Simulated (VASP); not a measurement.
# CaMg (Amm2) in VASP: single point with r2SCAN

Aim: the single point of CaMg with r2SCAN.

All numbers are computed with VASP 6.6.1; they aren't measurements. Logs are shortened: lines on timing, memory, paths and dates and some standing lists are left out, and cuts for length are marked.

## Step 1: The cell of the first run

It takes space group Amm2 (No. 38, orthorhombic). The conventional cell has a = 3.862 Å, b = 5.696 Å, c = 5.696 Å, α = 90.00°, β = 90.00°, γ = 90.00°. Ca (site symmetry mm2) is surrounded by 8 Mg at 3.38 to 3.50 Å and 2 Ca at 3.86 Å. Mg (site symmetry mm2) is surrounded by 8 Ca at 3.38 to 3.50 Å and 2 Mg at 3.86 Å.

The cell comes from a database or a generator and needn't be the stable form of this composition.

## Step 2: Single point, r2SCAN (all Mg atoms moved +0.075 Å, as atom 2 along Cartesian [1 1 0])

POSCAR

```
CaMg
1.0
    4.0273723800      0.0000000000      0.0000000000
    0.0000000000      4.0273723800      0.0000000000
    0.0000000000      0.0000000000      3.8616243500
Ca Mg
1 1
Direct
    0.0000000000      0.0000000000      0.5000000000
    0.5131681413      0.5131681413      0.0000000000
```

INCAR.step1

```
PREC = Accurate
ENCUT = 520
ISMEAR = 0
SIGMA = 0.15
LREAL = False
LASPH = True
NELM = 100
NBANDS = 13
GGA = PE
ALGO = Normal
EDIFF = 1E-4
LWAVE = True
LCHARG = False
```

INCAR.step2

```
PREC = Accurate
ENCUT = 520
EDIFF = 1E-6
ISMEAR = 0
SIGMA = 0.15
LREAL = False
LASPH = True
NELM = 100
ALGO = Normal
ISIF = 2
LWAVE = False
LCHARG = False
METAGGA = R2SCAN
LMIXTAU = True
NBANDS = 13
ISTART = 1
```

KPOINTS

```
regular mesh
0
Gamma
  12 12 12
```

Potentials or basis: VASP PAW PBE potentials, release 64 (Ca_sv, Mg).

Command:

```bash
$ cat potpaw_PBE.64/Ca_sv/POTCAR potpaw_PBE.64/Mg/POTCAR > POTCAR
$ cp INCAR.step1 INCAR
$ mpirun -np 1 vasp_std > vasp.out
$ cp INCAR.step2 INCAR
$ mpirun -np 1 vasp_std > vasp.out
```

OUTCAR:

```text
PREC = Accurate
   ENCUT = 520
   EDIFF = 1E-6
   ISMEAR = 0
   LREAL = False
   LASPH = True
   NELM = 100
   ISIF = 2
   METAGGA = R2SCAN
   ISTART = 1

 ion  position               nearest neighbor table
   1  0.000  0.000  0.500-   2 3.38   2 3.38
   2  0.513  0.513  0.000-   1 3.38   1 3.38

  LATTYP: Found a simple tetragonal cell.
 ALAT       =     4.0273723800
 C/A-ratio  =     0.9588446227

  Lattice vectors:

 A1 = (   4.0273723800,   0.0000000000,   0.0000000000)
 A2 = (   0.0000000000,   4.0273723800,   0.0000000000)
 A3 = (   0.0000000000,   0.0000000000,   3.8616243500)

Analysis of symmetry for initial positions (statically):
=====================================================================
 Subroutine PRICEL returns:
 Original cell was already a primitive cell.

 Routine SETGRP: Setting up the symmetry group for a
 simple tetragonal supercell.

 Subroutine GETGRP returns: Found  4 space group operations
 (whereof  4 operations were pure point group operations)
 out of a pool of 16 trial point group operations.

The static configuration has the point symmetry C_2v.

Analysis of symmetry for dynamics (positions and initial velocities):
=====================================================================
 Subroutine PRICEL returns:
 Original cell was already a primitive cell.

 Routine SETGRP: Setting up the symmetry group for a
 simple tetragonal supercell.

 Subroutine GETGRP returns: Found  4 space group operations
 (whereof  4 operations were pure point group operations)
 out of a pool of 16 trial point group operations.

The dynamic configuration has the point symmetry C_2v.

 Subroutine INISYM returns: Found  4 space group operations
 (whereof  4 operations are pure point group operations),
 and found     1 'primitive' translations

----------------------------------------------------------------------------------------

                                     Primitive cell

  volume of cell :      62.6345

  direct lattice vectors                    reciprocal lattice vectors
     4.027372380  0.000000000  0.000000000     0.248300854  0.000000000  0.000000000
     0.000000000  4.027372380  0.000000000     0.000000000  0.248300854  0.000000000
     0.000000000  0.000000000  3.861624350     0.000000000  0.000000000  0.258958384

  length of vectors
     4.027372380  4.027372380  3.861624350     0.248300854  0.248300854  0.258958384

  position of ions in fractional coordinates (direct lattice)
     0.000000000  0.000000000  0.500000000
     0.513168141  0.513168141  0.000000000

  ion indices of the primitive-cell ions
   primitive index   ion index
                 1           1
                 2           2

----------------------------------------------------------------------------------------

 KPOINTS: regular mesh

Automatic generation of k-mesh.
 Grid dimensions read from file:
 generate k-points for:   12   12   12

 Generating k-lattice:

  Cartesian coordinates                     Fractional coordinates (reciprocal lattice)
     0.020691738  0.000000000  0.000000000     0.083333333  0.000000000  0.000000000
     0.000000000  0.020691738  0.000000000     0.000000000  0.083333333  0.000000000
     0.000000000  0.000000000  0.021579865     0.000000000  0.000000000  0.083333333

  Length of vectors
     0.020691738  0.020691738  0.021579865

  Shift w.r.t. Gamma in fractional coordinates (k-lattice)
     0.000000000  0.000000000  0.000000000

 Subroutine IBZKPT returns following result:
 ===========================================

 Found    301 irreducible k-points:

 Following reciprocal coordinates:
            Coordinates               Weight
  0.000000  0.000000  0.000000      1.000000
  0.083333  0.000000  0.000000      4.000000
  0.166667  0.000000  0.000000      4.000000
  0.250000  0.000000  0.000000      4.000000
  0.333333  0.000000  0.000000      4.000000
  0.416667  0.000000  0.000000      4.000000
[... 16 lines left out ...]
  0.333333  0.166667  0.000000      4.000000
 -0.166667  0.333333  0.000000      4.000000
 [... further k-points ...]
   k-points           NKPTS =    301   k-points in BZ     NKDIM =    301   number of bands    NBANDS=     13
   number of dos      NEDOS =    301   number of ions     NIONS =      2
   total plane-waves  NPLWV =  27000
   dimension x,y,z NGX =    30 NGY =   30 NGZ =   30
   dimension x,y,z NGXF=    60 NGYF=   60 NGZF=   60
   ions per type =               1   1
   NGX,Y,Z   is equivalent  to a cutoff of  12.38, 12.38, 12.92 a.u.
   NGXF,Y,Z  is equivalent  to a cutoff of  24.77, 24.77, 25.83 a.u.
 SYSTEM =  unknown system
   PREC   = accura    normal or accurate (medium, high low for compatibility)
   ISTART =      1    job   : 0-new  1-cont  2-samecut
   ICHARG =      0    charge: 1-file 2-atom 10-const
   ISPIN  =      1    spin polarized calculation?
   LNONCOLLINEAR =      F non collinear calculations
   LSORBIT =      F    spin-orbit coupling
   LASPH  =      T    aspherical Exc in radial PAW
   ENCUT  =  520.0 eV  38.22 Ry    6.18 a.u.   7.49  7.49  7.18*2*pi/ulx,y,z
   NELM   =    100;   NELMIN=  2; NELMDL=  0     # of ELM steps
   EDIFF  = 0.1E-05   stopping-criterion for ELM
   LREAL  =      F    real-space projection
   EDIFFG = 0.1E-04   stopping-criterion for IOM
   NSW    =      0    number of steps for IOM
   IBRION =     -1    ionic relax: 0-MD 1-quasi-New 2-CG
   NFREE  =      0    steps in history (QN), initial steepest desc. (CG)
   ISIF   =      2    stress and relaxation
   ISYM   =      2    0-nonsym 1-usesym 2-fastsym
   POTIM  = 0.5000    time-step for ionic-motion
   TEBEG  =    0.0;   TEEND  =   0.0 temperature during run
   PSTRESS=    0.0 pullay stress
   NELECT =      12.0000    total number of electrons
   NUPDOWN=      -1.0000    fix difference up-down
   EMIN   =  10.00;   EMAX   =-10.00  energy-range for DOS
   EFERMI =   0.00;   METHOD = LEGACY
   ISMEAR =     0;   SIGMA  =   0.15  broadening in eV -4-tet -1-fermi 0-gaus
   EFERMI_NEDOS =   21; number of points for ismear=-14 and -15
   IALGO  =     38    algorithm
   IMIX   =      4    mixing-type and parameters
     AMIX     =   0.40;   BMIX     =  1.00
     AMIX_MAG =   1.60;   BMIX_MAG =  1.00
  volume/ion in A,a.u.               =      31.32       211.34
  Fermi-wavevector in a.u.,A,eV,Ry     =   0.943765  1.783458 12.118615  0.890693
  Thomas-Fermi vector in A             =   2.071505
   LORBIT       =      0    0 simple, 1 ext, 2 COOP (PROOUT), +10 PAW based schemes
   METAGGA = R2SCAN    functional components
   LHFCALC =     F    Hartree Fock is set to
   AEXX    =    0.0000 exact exchange contribution
   IVDW    =     0    specifies the selected vdW correction
   LEPSILON=     F    determine dielectric tensor
   LRPA    =     F    only Hartree local field effects (RPA)
 non-spin polarized calculation
 Gauss-broadening in eV      SIGMA  =   0.15
  energy-cutoff  :      520.00
  volume of cell :       62.63
 maximum number of plane-waves:      1715
 NGX is ok and might be reduce to    30
   NGX = 15   NGY = 15   NGZ = 15

 number of electron      12.0000000 magnetization

 Free energy of the ion-electron system (eV)
  ---------------------------------------------------
  ext. energy  EPLUGINS =         0.00000000
  ---------------------------------------------------
  free energy    TOTEN  =       -11.33413585 eV

  energy without entropy =      -11.31811623  energy(sigma->0) =      -11.32612604

 E-fermi :   2.1619     XC(G=0):  -8.6556

 val. band max:        2.1590898611   @ k =   0.3333   0.0833   0.3333
 cond. band min:       2.1809351144   @ k =  -0.2500   0.3333   0.3333
 fundamental gap:      0.0218452533
 Fermi energy:         2.1618639474

 k-point     1 :       0.0000    0.0000    0.0000
  band No.  band energies     occupation
      1     -41.1026      2.00000
      2     -21.1986      2.00000
      3     -21.1979      2.00000
      4     -21.1936      2.00000
      5      -3.2744      2.00000
      6       3.3174      0.00000
      7       3.4279      0.00000
      8       6.1407      0.00000
      9       6.1675      0.00000
     10       6.3425      0.00000
     11       6.4650      0.00000
     12       6.4765      0.00000
     13       7.0152      0.00000

 k-point     2 :       0.0833    0.0000    0.0000
  band No.  band energies     occupation
      1     -41.1024      2.00000
      2     -21.2026      2.00000
      3     -21.1979      2.00000
      4     -21.1933      2.00000
      5      -3.2002      2.00000
      6       3.1667      0.00000
      7       3.4475      0.00000
      8       5.7747      0.00000
      9       6.0750      0.00000
     10       6.1952      0.00000
     11       6.4845      0.00000
     12       6.7605      0.00000
     13       7.3399      0.00000

 k-point     3 :       0.1667    0.0000    0.0000
  band No.  band energies     occupation
      1     -41.1017      2.00000
      2     -21.2142      2.00000
      3     -21.1968      2.00000
      4     -21.1924      2.00000
      5      -2.9795      2.00000
      6       2.6509      0.00000
      7       3.5620      0.00000
      8       5.3811      0.00000
      9       5.8148      0.00000
     10       6.0273      0.00000
     11       6.5134      0.00000
     12       7.3050      0.00000
     13       7.8813      0.00000

 k-point     4 :       0.2500    0.0000    0.0000
  band No.  band energies     occupation
      1     -41.1009      2.00000
      2     -21.2301      2.00000
      3     -21.1954      2.00000
      4     -21.1910      2.00000
      5      -2.6184      2.00000
      6       1.8729      1.99355
      7       3.7434      0.00000
      8       5.0559      0.00000
      9       5.4883      0.00000
     10       6.2062      0.00000
     11       6.5536      0.00000
     12       7.8903      0.00000
     13       8.4865      0.00000

 k-point     5 :       0.3333    0.0000    0.0000
  band No.  band energies     occupation
      1     -41.1000      2.00000
      2     -21.2460      2.00000
      3     -21.1940      2.00000
      4     -21.1897      2.00000
      5      -2.1279      2.00000
      6       0.9958      2.00000
      7       3.9528      0.00000
      8       4.8136      0.00000
      9       5.2426      0.00000
     10       6.5504      0.00000
     11       6.5947      0.00000
     12       8.5059      0.00000
     13       8.7627      0.00000
[... 257 lines left out ...]
 k-point    22 :      -0.1667    0.2500    0.0000
  band No.  band energies     occupation
      1     -41.1000      2.00000
      2     -21.2284      2.00000
      3     -21.2110      2.00000
      4     -21.1897      2.00000
      5      -2.3401      2.00000
      6       2.0734      1.59576
      7       3.1010      0.00000
      8       4.6768      0.00000
      9       5.5362      0.00000
     10       6.1890      0.00000
     11       6.6439      0.00000
     12       7.2956      0.00000
     13       9.0460      0.00000

 k-point    23 :       0.3333    0.1667    0.0000
  band No.  band energies     occupation
      1     -41.0992      2.00000
      2     -21.2441      2.00000
      3     -21.2094      2.00000
      4     -21.1884      2.00000
      5      -1.8640      2.00000
      6       1.2215      2.00000
      7       3.3459      0.00000
      8       4.5130      0.00000
      9       5.3359      0.00000
     10       6.2272      0.00000
     11       6.7770      0.00000
     12       7.6594      0.00000
     13       9.1666      0.00000

 k-point    24 :      -0.1667    0.3333    0.0000
  band No.  band energies     occupation
      1     -41.0992      2.00000
      2     -21.2440      2.00000
      3     -21.2094      2.00000
      4     -21.1884      2.00000
      5      -1.8641      2.00000
      6       1.2218      2.00000
      7       3.3462      0.00000
      8       4.5137      0.00000
      9       5.3369      0.00000
     10       6.2256      0.00000
     11       6.7739      0.00000
     12       7.6583      0.00000
     13       9.1689      0.00000

 [... further k-points ...]
[... 5 lines left out ...]
  --------------------------------------------------------------------------------------
  -------------------------------------------------------------------------------------
  Total       -0.0607468     -0.0607468      0.1676261      0.0168847      0.0000000      0.0000000
  in kB       -1.5538910     -1.5538910      4.2878404      0.4319083      0.0000000      0.0000000
  external PRESSURE =       0.3933528 kB  Pullay stress =       0.0000000 kB

 VOLUME and BASIS-vectors are now :
 -----------------------------------------------------------------------------
  energy-cutoff  :      520.00
  volume of cell :       62.63
      direct lattice vectors                 reciprocal lattice vectors
     4.027372380  0.000000000  0.000000000     0.248300854  0.000000000  0.000000000
     0.000000000  4.027372380  0.000000000     0.000000000  0.248300854  0.000000000
     0.000000000  0.000000000  3.861624350     0.000000000  0.000000000  0.258958384

 POSITION                                       TOTAL-FORCE (eV/Angst)
 -----------------------------------------------------------------------------------
      0.00000      0.00000      1.93081         0.130841      0.130841      0.000000
      2.06672      2.06672      0.00000        -0.130841     -0.130841      0.000000
 -----------------------------------------------------------------------------------
    total drift:                               -0.000117     -0.000117     -0.000000

  FREE ENERGIE OF THE ION-ELECTRON SYSTEM (eV)
  ---------------------------------------------------
  free  energy   TOTEN  =       -11.3341358472 eV

  energy  without entropy=      -11.3181162342  energy(sigma->0) =      -11.32612604
```

Run time: 4.8 min. Hardware: 1 thread of Intel Xeon Platinum 8559C (Emerald Rapids), shared host; peak memory 0.4 GiB.

What came out:

```yaml
Free_energy: -11.3341 eV
Pressure: 0.0 GPa
Largest_force: 0.185 eV/Å
Band_gap_on_the_k_mesh: none (metal or under the smearing width)
```

Forces in eV/Å, atoms in the order of the input:
```
Ca   0.131  0.131  0.000
Mg  -0.131 -0.131  0.000
```

Levels at points of the mesh, in eV from the Fermi level:
| k point | band 3 | band 4 | band 5 | band 6 | band 7 | band 8 | band 9 | band 10 |
| --- | --- | --- | --- | --- | --- | --- | --- | --- |
| (0.00, 0.00, 0.00) | -23.36 | -23.36 | -5.44 | 1.16 | 1.27 | 3.98 | 4.01 | 4.18 |
| (0.50, 0.00, 0.00) | -23.35 | -23.35 | -3.21 | -2.60 | 2.04 | 2.45 | 2.88 | 4.47 |
| (0.50, 0.50, 0.00) | -23.41 | -23.35 | -2.00 | -0.54 | -0.53 | 0.39 | 3.40 | 3.40 |
| (0.00, 0.00, 0.50) | -23.35 | -23.35 | -2.96 | -2.45 | 2.14 | 2.46 | 2.46 | 4.39 |
| (0.50, 0.00, 0.50) | -23.41 | -23.35 | -1.82 | -0.40 | -0.32 | 0.55 | 3.06 | 3.19 |
| (0.50, 0.50, 0.50) | -23.40 | -23.40 | -0.29 | -0.29 | -0.26 | 1.72 | 2.84 | 2.84 |

Caveat: the PAW data sets were made with another functional, which shifts forces and pressure a little.
